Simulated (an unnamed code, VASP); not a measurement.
# Cross-check of PtS2 between VASP and the unnamed code

Wanted: the spread between two codes on one cell, functional and k mesh. Of the first pair: The structure shown is the start of the unnamed-code relaxation below; VASP solves that cell, so the two are compared at the walk's first step.

Calculated with the unnamed code; plane waves, with VASP 6.6.1 beside it; PBE with D3(BJ).

## (1) Set-up

The structure is trigonal, space group P-3m1 (No. 164). Conventional cell: a = 3.663 Å, b = 3.663 Å, c = 4.419 Å, α = 90.00°, β = 90.00°, γ = 120.00°. Nearest to S lie 3 Pt at 2.45 Å. Nearest to Pt lie 6 S at 2.45 Å. Farther neighbours and most contacts between anions are not listed.

## (2) the unnamed code: relaxation, PBE with D3(BJ)

The unnamed code runs on its PAW soft_1 files.

The two programs are compared at the cell with which this relaxation starts, whose forces are those of its first step.

The input, input.yaml:

```yaml
crystal:
  lattice:
    - [3.6627019027, 0.0, 0.0]
    - [-1.8313509513, 3.1719928942, 0.0]
    - [0.0, 0.0, 4.4187188105]
  atoms:
    - { symbol: S, position: [0.3333333333, 0.6666666667, 0.2787654293] }
    - { symbol: S, position: [0.6666666667, 0.3333333333, 0.7212345707] }
    - { symbol: Pt, position: [0.0, 0.0, 0.0] }
kpoints:
  mp_grid: { grid: [12, 12, 8] }
hamiltonian:
  xc: pbe
  dispersion: d3bj
  pseudopotentials: { kind: paw, paw: { folder: soft_1 } }
scf:
  occupations: { method: gaussian, width: 0.01 }
output:
  forces: true
  stress: true
  eigenvalues: true
relax:
  adjacent_minimum: "off"
  f_tol: 0.001
  max_steps: 60
  cell: { stress_tol: 0.01, fix: [volume] }
```

Started as:

```sh
dft run input.yaml --threads 4 --pin off --max-ram 10240MiB --backend cpu --events-out ev --progress --plain --runs-dir out
```

Numbers of over 12 decimals in the logs are rounded to 6 here.

Log:

```text
Engine: dft, x86_64-unknown-linux-gnu
Pseudopotentials: kind: paw
Pseudopotential: S, paw, valence charge 6, recommended cutoff 420 eV (normal), soft_1/S.paw
Pseudopotential: Pt, paw, valence charge 18, recommended cutoff 420 eV (normal), soft_1/Pt.paw
Functional definition: PBE
  parameter kappa = 0.804
  parameter beta = 0.066725
  exchange = pbe_x(kappa = kappa, mu = beta*pi^2/3)
  correlation = pbe_c(beta = beta)
Crystal: 3 atoms, lattice volume = 51.337 Å³
Basis set: ecut = 420 eV, 999 PW (Γ), exchange–correlation on 50×50×60 points (8 copies of the dense FFT grid, shifted against one another)
Bands: 19, of which v1, the nominal top of the filled ones, is band 15 counted from 1 (14 counted from 0)
Symmetry: 12 space group operations
Space group: P-3m1 (ITA 164), of the structure as read, at distance tolerance 3.7e-5 Å
k-points: 131 of 1152
Non-local potential: S, projectors of the file, l = 0: 2, l = 1: 2, l = 2: 1
Non-local potential: Pt, projectors of the file, l = 0: 3, l = 1: 2, l = 2: 2, l = 3: 1
PAW form: soft (Blöchl's): semilocal exchange-correlation on the pseudo side does not see the compensation charge
PAW one-centre angular grid: S, 110 points (default); XC on 64 Gauss nodes
PAW one-centre angular grid: Pt, 590 points (default); XC on 64 Gauss nodes
Initial density: superposition of atomic densities (chi_scale 0.1, normalization cell, long waves kept (reshape's long-wave potential 0.00 eV rms))
Initial wavefunctions: pseudopotential atomic-orbital guess
Functional: x = pbe(κ = 0.804, μ = 0.219515), c = pbe(β = 0.066725)
SCF iter   1: F=—  HF=-14331.476449 eV  |F-HF|=—  |Δ(HF+E_count)|=         —  Δρ=7.49e-2  dr2=2.47e0  ethr=3.10e-3  ⟨swp⟩=6.4  Hψ=13768  notcnv=0
preconditioner: auto → Resta (q_TF=auto, 2.495 Å⁻¹)  ε∞=7.8  [insulator: Δε(μ)=0.118 eV  Ē_g=9.288 eV  σ=0.010 eV  W_gap=1.00  n_scr=20 (ndim 8)  ℏωp=24.3 eV  f_vac=0.000  D(μ)=0.00/eV (n_scr^D=0)  ε∞_Penn≈7.8]
SCF iter   2: F=—  HF=-14331.123383 eV  |F-HF|=—  |Δ(HF+E_count)|=   3.53e-1  Δρ=3.54e-2  dr2=5.06e-1  ethr=3.10e-3  ⟨swp⟩=2.0  Hψ=4039  notcnv=0
SCF iter   3: F=—  HF=-14331.048954 eV  |F-HF|=—  |Δ(HF+E_count)|=   7.44e-2  Δρ=4.63e-3  dr2=5.68e-3  ethr=1.69e-3  ⟨swp⟩=2.5  Hψ=3838  notcnv=0
SCF iter   4: F=—  HF=-14331.050240 eV  |F-HF|=—  |Δ(HF+E_count)|=   1.29e-3  Δρ=7.59e-4  dr2=2.64e-4  ethr=1.89e-5  ⟨swp⟩=2.6  Hψ=6072  notcnv=0  defer=1
SCF iter   5: F=—  HF=-14331.050311 eV  |F-HF|=—  |Δ(HF+E_count)|=   7.10e-5  Δρ=2.52e-4  dr2=3.88e-5  ethr=8.80e-7  ⟨swp⟩=2.0  Hψ=4833  notcnv=0  defer=1
SCF iter   6: F=—  HF=-14331.050290 eV  |F-HF|=—  |Δ(HF+E_count)|=   2.04e-5  Δρ=4.86e-5  dr2=1.51e-6  ethr=1.29e-7  ⟨swp⟩=2.2  Hψ=3893  notcnv=0  defer=1
SCF iter   7: F=-14331.050292 eV  HF=-14331.050292 eV  |F-HF|=4.47e-8  |Δ(HF+E_count)|=   1.71e-6  Δρ=7.27e-6  dr2=2.74e-8  ethr=3.33e-10  ⟨swp⟩=7.7  Hψ=13317  notcnv=0
SCF 1 converged in 7 iterations: F = -14331.050292 eV  dr2 = 2.74e-8
  greatest PAW one-centre occupation: 1.000 electrons in one spin orbital (limit 2), on the Pt atom at site 2 (counted from 0), in its partial waves of l = 0
relax step   1: F+E_penalty+E_count = -14331.05029197 eV  Δ(F+E_penalty+E_count) = +0.000e0 eV  max|allowed force component| = 9.097e-1 eV/Å  Δτ_max = 0.0000 Å  P = -6.964 GPa  Ω = 51.337 Å³  fix = [volume]  reactions: volume -6.964 GPa  (7 SCF iters, dr2 threshold 1.00e-7 eV, accepted)
[...]
relax step   6: F+E_penalty+E_count = -14331.15893320 eV  Δ(F+E_penalty+E_count) = -1.090e-7 eV  max|allowed force component| = 4.332e-5 eV/Å  Δτ_max = 0.0001 Å  P = +0.372 GPa  Ω = 51.337 Å³  fix = [volume]  reactions: volume +0.372 GPa  (8 SCF iters, dr2 threshold 8.94e-11 eV, accepted)
[...]
relax step   7: F+E_penalty+E_count = -14331.15893320 eV  Δ(F+E_penalty+E_count) = +3.638e-12 eV  max|allowed force component| = 4.326e-5 eV/Å  Δτ_max = 0.0000 Å  P = +0.372 GPa  Ω = 51.337 Å³  fix = [volume]  reactions: volume +0.372 GPa  stress off target by 8.85e-3 GPa on what of the cell is left free  SCF on the basis re-selected at this cell (its energy is not comparable with the rows above)  (14 SCF iters)
basis re-selected at this cell: Δ(F+E_penalty+E_count) = +3.638e-12 eV, ΔP = +0.000 GPa vs the last step (what re-selecting the basis moved, of the pressure what is left beyond the Pulay correction that the steps carried, after the strain that the cell walked since its last selection, with what the two solves' SCF thresholds leave and, on support functions, any second-order correction that the steps lacked; it is no  [...]
SCF converged after 14 iterations
Free energy (F): -14331.158933 eV
Harris-Foulkes:  -14331.158933 eV  (|F-HF|=5.46e-12)
Internal energy: -14331.158911 eV  (E = F + TS)
E sigma→0 (E₀):  -14331.158922 eV
Entropy (-TS):   -0.000023 eV (-0.008 meV/atom)
Fermi energy:    12.706825 eV
--- Per-component energies (eV) ---
  E_band       = -282.625896
  E_kinetic    = 807.039765
  E_local      = -2725.050980  (includes V_loc(G=0)·N_el)
  E_nonlocal   = 272.152983
  E_hartree    = 1068.437216
  E_xc         = -410.222964
  E_vxc        = -437.065704  (∫ρ·V_xc dr)
  E_paw        = -10700.506587  (= ΣΔE_a)
  E_vpaw       = -336.577498  (= ΣTr[D̂ρ^β])
  E_aug_tail   = 0.001106  (compensation charges beyond the density's cutoff)
  E_ewald      = -2641.640466
  E_disp       = -1.368983  (pairwise vdW)
  E_smearing   = -0.000023  (= −TS)
  E_closure    = -0.000000  (closes the sum)
  Σ components = -14331.158933   (vs F -14331.158933, Δ=0.00e0)
--- Forces (eV/Å), atoms counted from 1 ---
  atom   1  S      0.00000000    -0.00000000    -0.00004326
  atom   2  S     -0.00000000     0.00000000     0.00004326
  atom   3  Pt     0.00000000     0.00000000     0.00000000
  max |Σ_I F_I| component: 4.63e-18 eV/Å
--- Stress (GPa, compression-positive) ---
        0.367257       0.000000       0.000000
       -0.000000       0.367257       0.000000
        0.000000       0.000000       0.380531
  P = ⅓ Tr σ = 0.3717 GPa (3.717 kbar)
--- Band table (eV; the first three rows and the last of 131) ---
  k-point 0: bands = [... 11 lower, 10.1328, 11.0150, 11.0150, 12.7271, 13.7270, 13.7270, 16.1402, 17.6317]
  k-point 1: bands = [... 11 lower, 10.0964, 10.9174, 10.9174, 12.4189, 13.8936, 13.8936, 16.3239, 17.9457]
  k-point 2: bands = [... 11 lower, 9.9469, 10.7054, 10.7054, 11.7702, 14.2935, 14.2935, 16.8404, 18.6248]
  k-point 130: bands = [... 11 lower, 7.9103, 8.8163, 10.0432, 10.0432, 14.6690, 14.6690, 19.3301, 20.0393]
--- Relaxed structure (5 steps of the walk, 5 accepted, 2 SCFs on fresh bases) ---
  F+E_penalty+E_count = -14331.15893320 eV   max|allowed force component| = 4.326e-5 eV/Å   (the final SCF, on the basis selected at the relaxed cell)
  cell:  # Å, volume = 51.3370 Å³
    - [3.582457, -2.8235097114623133e-11, 0]
    - [-1.791229, 3.102499, 0]
    - [0, 0, 4.618889]
  atoms:
    - { symbol: S, position: [0.333333, 0.666667, 0.260885] }
    - { symbol: S, position: [0.666667, 0.333333, 0.739115] }
    - { symbol: Pt, position: [0, 0, 0] }
```

It took 13 s on 4 threads of AMD EPYC 7B13 (Zen 3), shared host; peak memory 0.48 GiB.

## (3) VASP: single point, PBE with D3(BJ), start cell, pair 1

The same cell, functional, mesh and smearing now go to VASP, with its own data sets.

Lines of VASP's logs that name or quote its potential files are left out.

The input, INCAR:

```
SYSTEM = PtS2
PREC = Accurate
ENCUT = 400
EDIFF = 1E-06
NELM = 120
ISMEAR = 0
SIGMA = 0.01
LREAL = .FALSE.
ALGO = Normal
GGA = PE
IVDW = 12
NBANDS = 17
LASPH = .TRUE.
LORBIT = 11
LWAVE = .FALSE.
LCHARG = .FALSE.
ISIF = 2
GGA_COMPAT = .FALSE.
KPAR = 2
```

The input, POSCAR:

```
PtS2
1.0
    3.6627020000      0.0000000000      0.0000000000
   -1.8313510000      3.1719930000      0.0000000000
    0.0000000000      0.0000000000      4.4187190000
S Pt
2 1
Direct
    0.3333333333      0.6666666667      0.2787654069
    0.6666666667      0.3333333333      0.7212345931
    0.0000000000      0.0000000000      0.0000000000
```

The input, KPOINTS:

```
Automatic mesh
0
Gamma
12 12 8
0 0 0
```

The projector-augmented-wave data sets are S and Pt (PBE family, release 64).

Started as:

```sh
mpirun -np 2 vasp_std
```

Log:

```text
[banner, memory and clock lines left out]
running    2 mpi-ranks, on    1 nodes
 distrk:  each k-point on    1 cores,    2 groups
 distr:  one band on    1 cores,    1 groups

 POSCAR found type information on POSCAR S Pt
 POSCAR found :  2 types and       3 ions
 LDA part: xc-table for (Slater+PW92), standard interpolation
 POSCAR, INCAR and KPOINTS ok, starting setup
 FFT: planning ... GRIDC
 FFT: planning ... GRID_SOFT
 FFT: planning ... GRID
 WAVECAR not read
 entering main loop
       N       E                     dE             d eps       ncg     rms          rms(c)
DAV:   1     0.886798343194E+02    0.88680E+02   -0.90945E+03  4734   0.933E+02
DAV:   2    -0.124965586106E+02   -0.10118E+03   -0.98252E+02  5583   0.203E+02
DAV:   3    -0.163259386025E+02   -0.38294E+01   -0.38034E+01  5459   0.407E+01
DAV:   4    -0.163622327275E+02   -0.36294E-01   -0.36277E-01  6071   0.445E+00
DAV:   5    -0.163627220568E+02   -0.48933E-03   -0.48928E-03  5685   0.488E-01    0.163E+01
DAV:   6    -0.155306549403E+02    0.83207E+00   -0.72364E+00  4521   0.250E+01    0.121E+01
DAV:   7    -0.151904466358E+02    0.34021E+00   -0.14380E+00  4519   0.119E+01    0.550E+00
DAV:   8    -0.151813664677E+02    0.90802E-02   -0.86935E-02  4985   0.192E+00    0.140E+00
DAV:   9    -0.151780996772E+02    0.32668E-02   -0.96916E-03  5711   0.985E-01    0.283E-01
DAV:  10    -0.151781864121E+02   -0.86735E-04   -0.13225E-03  5161   0.236E-01    0.877E-02
DAV:  11    -0.151782273256E+02   -0.40913E-04   -0.81601E-05  5739   0.784E-02    0.334E-02
DAV:  12    -0.151782282770E+02   -0.95144E-06   -0.15858E-05  5303   0.346E-02    0.939E-03
DAV:  13    -0.151782283227E+02   -0.45671E-07   -0.13790E-06  4258   0.909E-03
   1 F= -.16551370E+02 E0= -.16551354E+02  d E =-.326825E-04
```

OUTCAR, selected parts (step 3):

```text
ion  position               nearest neighbor table
   1  0.333  0.667  0.279-   3 2.45   3 2.45   3 2.45
   2  0.667  0.333  0.721-   3 2.45   3 2.45   3 2.45
   3  0.000  0.000  0.000-   1 2.45   2 2.45   2 2.45   1 2.45   2 2.45   1 2.45

  LATTYP: Found a hexagonal cell.
 ALAT       =     3.6627020000
 C/A-ratio  =     1.2064096397

 Subroutine GETGRP returns: Found 12 space group operations
 (whereof 12 operations were pure point group operations)

The static configuration has the point symmetry D_3d.

 Found    131 irreducible k-points:

   k-points           NKPTS =    131   k-points in BZ     NKDIM =    131   number of bands    NBANDS=     17

   dimension x,y,z NGX =    24 NGY =   24 NGZ =   30
   dimension x,y,z NGXF=    48 NGYF=   48 NGZF=   60

   ENCUT  =  400.0 eV  29.40 Ry    5.42 a.u.   5.97  5.97  7.21*2*pi/ulx,y,z

   NELECT =      22.0000    total number of electrons

 k-points in reciprocal lattice and weights: Automatic mesh
   0.00000000  0.00000000  0.00000000       0.001
   0.08333333  0.00000000  0.00000000       0.005
   0.16666667 -0.00000000  0.00000000       0.005
   0.25000000  0.00000000  0.00000000       0.005
   0.33333333  0.00000000  0.00000000       0.005
   0.41666667  0.00000000  0.00000000       0.005
   0.50000000  0.00000000  0.00000000       0.003
   0.08333333  0.08333333  0.00000000       0.005
   0.16666667  0.08333333  0.00000000       0.010
[...]
0.33333333  0.25000000  0.50000000       0.010
   0.33333333  0.33333333  0.50000000       0.002

 average (electrostatic) potential at core
       1 -84.7365       2 -84.7365       3 -67.2639

 E-fermi :   7.8835

 k-point     1 :       0.0000    0.0000    0.0000
  band No.  band energies     occupation
    ...
      6       4.1326      2.00000
      7       4.1326      2.00000
      8       5.6438      2.00000
      9       6.4841      2.00000
     10       6.4841      2.00000
     11       8.2885      0.00000
     12       8.5509      0.00000
     13       8.5509      0.00000
     14      11.4184      0.00000
     15      12.5813      0.00000
    ...

 k-point     2 :       0.0833    0.0000    0.0000
  band No.  band energies     occupation
    ...
      7       4.0663      2.00000
      8       5.3896      2.00000
      9       6.3122      2.00000
     10       6.3755      2.00000
     11       7.6053      2.00000
     12       8.6846      0.00000
     13       9.1907      0.00000
     14      11.7849      0.00000
     15      12.9217      0.00000
     16      15.1199      0.00000
    ...

 k-point     3 :       0.1667   -0.0000    0.0000
  band No.  band energies     occupation
    ...
      7       3.9067      2.00000
      8       4.8385      2.00000
      9       6.0428      2.00000
     10       6.0842      2.00000
     11       6.9576      2.00000
     12       9.0343      0.00000
     13       9.5810      0.00000
     14      12.6647      0.00000
     15      13.5720      0.00000
     16      14.9367      0.00000
    ...

 Edisp (eV)   -1.37314

  Total      -2.87612    -2.87612    -1.26890     0.00000     0.00000     0.00000
  in kB     -89.76107   -89.76107   -39.60107     0.00000     0.00000     0.00000
  external pressure =      -73.04 kB  Pullay stress =        0.00 kB

  energy-cutoff  :      400.00
  volume of cell :       51.34
      direct lattice vectors                 reciprocal lattice vectors
     3.662702000  0.000000000  0.000000000     0.273022484  0.157629604  0.000000000
    -1.831351000  3.171993000  0.000000000     0.000000000  0.315259208  0.000000000
     0.000000000  0.000000000  4.418719000     0.000000000  0.000000000  0.226309933

 POSITION                                       TOTAL-FORCE (eV/Angst)
 -----------------------------------------------------------------------------------
     -0.00000      2.11466      1.23179        -0.000000     -0.000000     -0.939929
      1.83135      1.05733      3.18693         0.000000      0.000000      0.939929
      0.00000      0.00000      0.00000         0.000000      0.000000      0.000000
 -----------------------------------------------------------------------------------
    total drift:                               -0.000000      0.000000     -0.000000

  FREE ENERGIE OF THE ION-ELECTRON SYSTEM (eV)
  ---------------------------------------------------
  free  energy   TOTEN  =       -16.5513704669 eV

  energy  without entropy=      -16.5513377844  energy(sigma->0) =      -16.55135413

 total charge
# of ion       s       p       d       tot
------------------------------------------
    1        1.374   2.216   0.000   3.590
    2        1.374   2.216   0.000   3.590
    3        0.659   0.673   7.953   9.285
--------------------------------------------------
tot          3.407   5.104   7.953  16.464

[... 3 further parts left out ...]
```

The run ends at a pressure of -7.30 GPa, with forces up to 0.94 eV/Å.

## (4) Differences

Known differences besides the potentials themselves: the data sets hold 30 valence electrons in the unnamed code (on its PAW soft_1 files) and 22 in VASP; the cutoff is 420 eV in the unnamed code and 400 eV in VASP. Total energies have different zeros and are not compared.

Forces (eV/Å; atoms numbered as in POSCAR):

| atom | unnamed code x, y, z | VASP x, y, z |
| --- | --- | --- |
| S1 | 0.000, 0.000, -0.910 | 0.000, 0.000, -0.940 |
| S2 | 0.000, 0.000, 0.910 | 0.000, 0.000, 0.940 |
| Pt3 | 0.000, 0.000, 0.000 | 0.000, 0.000, 0.000 |

The forces differ by 14 meV/Å r.m.s., which is 3.2 % of the r.m.s. force of 0.443 eV/Å (both taken over all components).

## (5) the unnamed code: relaxation, PBE with D3(BJ)

This run makes the geometry at which the two programs are then compared.

The structure compared here is the end of the unnamed-code relaxation.

This is the run of step 2 again, met here at its other cell.

## (6) VASP: single point, PBE with D3(BJ), cell relaxed in part, pair 2

The same cell, functional, mesh and smearing now go to VASP, with its own data sets.

INCAR, as its differences from that of step 3:

```diff
@@ -2,3 +2,3 @@
 PREC = Accurate
-ENCUT = 400
+ENCUT = 500
 EDIFF = 1E-06
```

The input, POSCAR:

```
PtS2
1.0
    3.5824571022      0.0000000000      0.0000000000
   -1.7912285511      3.1024988585      0.0000000000
    0.0000000000      0.0000000000      4.6188889034
S Pt
2 1
Direct
    0.3333333333      0.6666666667      0.2608851269
    0.6666666667      0.3333333333      0.7391148731
    0.0000000000      0.0000000000      0.0000000000
```

KPOINTS is that of step 3.

Started as:

```sh
mpirun -np 2 vasp_std
```

Log:

```text
[... set-up lines as in an earlier step ...]
 entering main loop
       N       E                     dE             d eps       ncg     rms          rms(c)
DAV:   1     0.107797948079E+03    0.10780E+03   -0.10367E+04  4550   0.113E+03
DAV:   2    -0.118138825207E+02   -0.11961E+03   -0.11628E+03  5533   0.226E+02
DAV:   3    -0.165405030688E+02   -0.47266E+01   -0.46953E+01  5651   0.462E+01
DAV:   4    -0.165862699539E+02   -0.45767E-01   -0.45744E-01  5982   0.502E+00
[...]
DAV:  11    -0.153006682966E+02   -0.48242E-04   -0.57455E-05  5497   0.657E-02    0.389E-02
DAV:  12    -0.153006697619E+02   -0.14653E-05   -0.12499E-05  5461   0.328E-02    0.695E-03
DAV:  13    -0.153006707426E+02   -0.98067E-06   -0.81910E-07  4261   0.728E-03
   1 F= -.16669345E+02 E0= -.16669334E+02  d E =-.227276E-04
```

Hardware: 2 MPI ranks of Intel Xeon Platinum 8488C (Sapphire Rapids), shared host.

Parts of OUTCAR (step 6):

```text
 Edisp (eV)   -1.36867

  Total      -0.05289    -0.05289     0.03069     0.00000     0.00000     0.00000
  in kB      -1.65071    -1.65071     0.95778     0.00000     0.00000     0.00000
  external pressure =       -0.78 kB  Pullay stress =        0.00 kB

 POSITION                                       TOTAL-FORCE (eV/Angst)
 -----------------------------------------------------------------------------------
     -0.00000      2.06833      1.20500         0.000000     -0.000000     -0.041761
      1.79123      1.03417      3.41389        -0.000000      0.000000      0.041761
      0.00000      0.00000      0.00000        -0.000000      0.000000      0.000000
 -----------------------------------------------------------------------------------
    total drift:                               -0.000000      0.000000     -0.000000

  FREE ENERGIE OF THE ION-ELECTRON SYSTEM (eV)
  ---------------------------------------------------
  free  energy   TOTEN  =       -16.6693454512 eV

  energy  without entropy=      -16.6693227236  energy(sigma->0) =      -16.66933409

[... 1 part as in an earlier step ...]

[... 2 further parts left out ...]
[key lines of the parts left out:]
E-fermi :   8.1878
```

The run ends at a pressure of -0.08 GPa, with forces up to 0.042 eV/Å.

## (7) Comparison

What differs besides the data sets and the points named for the pairs above, as far as they apply: the data sets hold 30 valence electrons in the unnamed code (on its PAW soft_1 files) and 22 in VASP; the cutoff is 420 eV in the unnamed code and 500 eV in VASP; the unnamed code's pressure holds a Pulay correction, VASP's none. Total energies have different zeros and are not compared.

The two programs side by side:

| quantity | unnamed code | VASP | difference |
| --- | --- | --- | --- |
| pressure (GPa) | 0.37 | -0.08 | +0.45 |

The largest component of a force difference here is 42 meV/Å.

## (8) Results

| Quantity | Value |
| --- | --- |
| r.m.s. force difference (single point, PBE with D3(BJ), start cell, pair 1) | 3.2 % of the r.m.s. force |
| r.m.s. force difference (single point, PBE with D3(BJ), cell relaxed in part, pair 2) | 20 meV/Å |

**Reading.** The r.m.s. force difference is 20 meV/Å (single point, PBE with D3(BJ), cell relaxed in part, pair 2), beyond the 12 meV/Å picked in this series as the mark of a large difference. The data sets hold unlike numbers of valence electrons (30 in the unnamed code and 22 in VASP), so part of the differences may come from the potentials. What causes the difference of the single point, PBE with D3(BJ), start cell, pair 1 pair stays open here. What causes the difference of the single point, PBE with D3(BJ), cell relaxed in part, pair 2 pair stays open here. How closely two codes agree says nothing of how well the functional describes the real material.

[Lines on the potential files, build, host, timing and source positions are cut from VASP's logs without a mark.]

[Logs are printed without paths, hosts, clocks, repeated set-up lines and the standing remarks that a program may print on its own settings, such as how far it seeks lower states.]

[Hosts, paths, dates, database ids (printed as entryN), source tags and the programs' standing remarks are cut or masked in the printed files.]

[VASP runs that did not converge can be left out without a line of their own.]
